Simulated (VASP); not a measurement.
# HgPd (P4/mmm) in VASP: notebook, part 2 of 2

VASP 6.6.1. Earlier steps stand in the parts before.

## (4) Single point, PBEsol

This run uses another cell than the first one, of 16.95 Å³/atom.

File INCAR:

```
PREC = Accurate ; ENCUT = 540
EDIFF = 1E-6 ; ISMEAR = 0
SIGMA = 0.1 ; LREAL = False
LASPH = True ; NELM = 120
ALGO = Normal ; ISIF = 2
LWAVE = False ; LCHARG = True
GGA = PS ; LELF = True
LVHAR = True ; NBANDS = 26
GGA_COMPAT = False
```

File KPOINTS:

```
Automatic mesh
0
Gamma
  14 14 12
```

File POSCAR:

```
HgPd
1.0
    3.0095324375      0.0000000000      0.0000000000
    0.0000000000      3.0095324375      0.0000000000
    0.0000000000      0.0000000000      3.7422062614
Hg Pd
1 1
Direct
    0.0000000000      0.0000000000      0.0000000000
    0.5000000000      0.5000000000      0.5000000000
```

Potentials or basis: VASP PAW PBE potentials, release 64 (Hg_sv_GW, Pd_sv_GW).

On the command line:

```console
cat potpaw_PBE.64/Hg_sv_GW/POTCAR potpaw_PBE.64/Pd_sv_GW/POTCAR > POTCAR
mpirun -np 1 vasp_std > vasp.out
```

OUTCAR:

```text
PREC = Accurate
   ENCUT = 540
   EDIFF = 1E-6
   ISMEAR = 0
   LREAL = False
   LASPH = True
   NELM = 120
   ISIF = 2
   GGA = PS

 ion  position               nearest neighbor table
   1  0.000  0.000  0.000-   2 2.83   2 2.83   2 2.83   2 2.83   2 2.83   2 2.83   2 2.83   2 2.83

   2  0.500  0.500  0.500-   1 2.83   1 2.83   1 2.83   1 2.83   1 2.83   1 2.83   1 2.83   1 2.83

  LATTYP: Found a simple tetragonal cell.
 ALAT       =     3.0095324375
 C/A-ratio  =     1.2434510473

  Lattice vectors:

 A1 = (   3.0095324375,   0.0000000000,   0.0000000000)
 A2 = (   0.0000000000,   3.0095324375,   0.0000000000)
 A3 = (   0.0000000000,   0.0000000000,   3.7422062614)

Analysis of symmetry for initial positions (statically):
=====================================================================
 Subroutine PRICEL returns:
 Original cell was already a primitive cell.

 Routine SETGRP: Setting up the symmetry group for a
 simple tetragonal supercell.

 Subroutine GETGRP returns: Found 16 space group operations
[... 161 lines left out ...]
  ---------------------------------------------------
  free energy    TOTEN  =        -5.58710372 eV

  energy without entropy =       -5.58473586  energy(sigma->0) =       -5.58591979

 E-fermi :   8.4808     XC(G=0): -13.2247

 val. band max:        8.4442166998   @ k =   0.5000   0.5000   0.0000
 cond. band min:       8.4897179571   @ k =   0.4286   0.0714   0.4167
 fundamental gap:      0.0455012573
 Fermi energy:         8.4807757457

 k-point     1 :       0.0000    0.0000    0.0000
  band No.  band energies     occupation
      1    -106.8834      2.00000
      2     -75.6751      2.00000
      3     -55.1625      2.00000
      4     -55.1625      2.00000
      5     -55.1540      2.00000
      6     -41.4792      2.00000
[... 685 lines left out ...]
     25      21.4495      0.00000
     26      22.0553      0.00000

 [... further k-points ...]

------------------------ aborting loop because EDIFF is reached ----------------------------------------

  FORCE on cell =-STRESS in cart. coord.  units (eV):
  Direction    XX          YY          ZZ          XY          YZ          ZX
  --------------------------------------------------------------------------------------
  -------------------------------------------------------------------------------------
  Total       -0.2768318     -0.2768318     -0.2746520      0.0000000     -0.0000000      0.0000000
  in kB      -13.0858159    -13.0858159    -12.9827773      0.0000000     -0.0000000      0.0000000
  external PRESSURE =     -13.0514697 kB  Pullay stress =       0.0000000 kB

 VOLUME and BASIS-vectors are now :
 -----------------------------------------------------------------------------
  energy-cutoff  :      540.00
  volume of cell :       33.89
      direct lattice vectors                 reciprocal lattice vectors
     3.009532437  0.000000000  0.000000000     0.332277528  0.000000000  0.000000000
     0.000000000  3.009532437  0.000000000     0.000000000  0.332277528  0.000000000
     0.000000000  0.000000000  3.742206261     0.000000000  0.000000000  0.267222042

 POSITION                                       TOTAL-FORCE (eV/Angst)
 -----------------------------------------------------------------------------------
      0.00000      0.00000      0.00000         0.000000      0.000000      0.000000
      1.50477      1.50477      1.87110         0.000000      0.000000      0.000000
 -----------------------------------------------------------------------------------
    total drift:                                0.000000      0.000000     -0.000000

  FREE ENERGIE OF THE ION-ELECTRON SYSTEM (eV)
  ---------------------------------------------------
  free  energy   TOTEN  =        -5.5871037180 eV

  energy  without entropy=       -5.5847358566  energy(sigma->0) =       -5.58591979
```

stdout:

```text
POSCAR found type information on POSCAR HgPd
 POSCAR found :  2 types and       2 ions
 scaLAPACK will be used
 -----------------------------------------------------------------------------
|                                                                             |
|                                                                             |
|     You enforced a specific xc type in the INCAR file but a different       |
|     I HOPE YOU KNOW WHAT YOU ARE DOING!                                     |
|                                                                             |
 -----------------------------------------------------------------------------

 LDA part: xc-table for (Slater+PW92), standard interpolation
 POSCAR, INCAR and KPOINTS ok, starting setup
 FFT: planning ... GRIDC
 FFT: planning ... GRID_SOFT
 FFT: planning ... GRID
 WAVECAR not read
 entering main loop
```

Wall time 2 min (1 thread of Intel Xeon Platinum 8375C at 2.90GHz (Ice Lake), shared host); peak memory 0.41 GiB.

What came out:

```
Free energy            : -5.5871 eV
Pressure               : -1.3 GPa
Band gap on the k mesh : zero (bands 19 and 20 overlap by 3.95 eV)
```

Caveat: the PAW data sets were made with another functional, which shifts forces and pressure a little; spin-orbit coupling is left out, which moves the levels of the heavy elements.

## (5) Overview

```csv
cell,gap on the mesh (eV),pressure (GPa)
"a = 2.916, b = 2.916, c = 3.626 Å, 2 atoms",none,16.8
"a = 2.884, b = 2.884, c = 3.586 Å, 2 atoms",none,25.7
"a = 3.010, b = 3.010, c = 3.742 Å, 2 atoms",none,-1.3
```

Alike in all rows: task single point; level PBEsol; potentials or basis VASP PAW PBE potentials, release 64 (Hg_sv_GW, Pd_sv_GW); no spin polarisation; k mesh 14 × 14 × 12; cutoff (eV) 540; smearing gaussian 0.1 eV.

Caveats: the PAW data sets were made with another functional, which shifts forces and pressure a little; spin-orbit coupling is left out, which moves the levels of the heavy elements; the cell stands under pressure (at least some runs).

Total energies depend on the potentials used, so only differences within one code and one set of settings carry meaning.
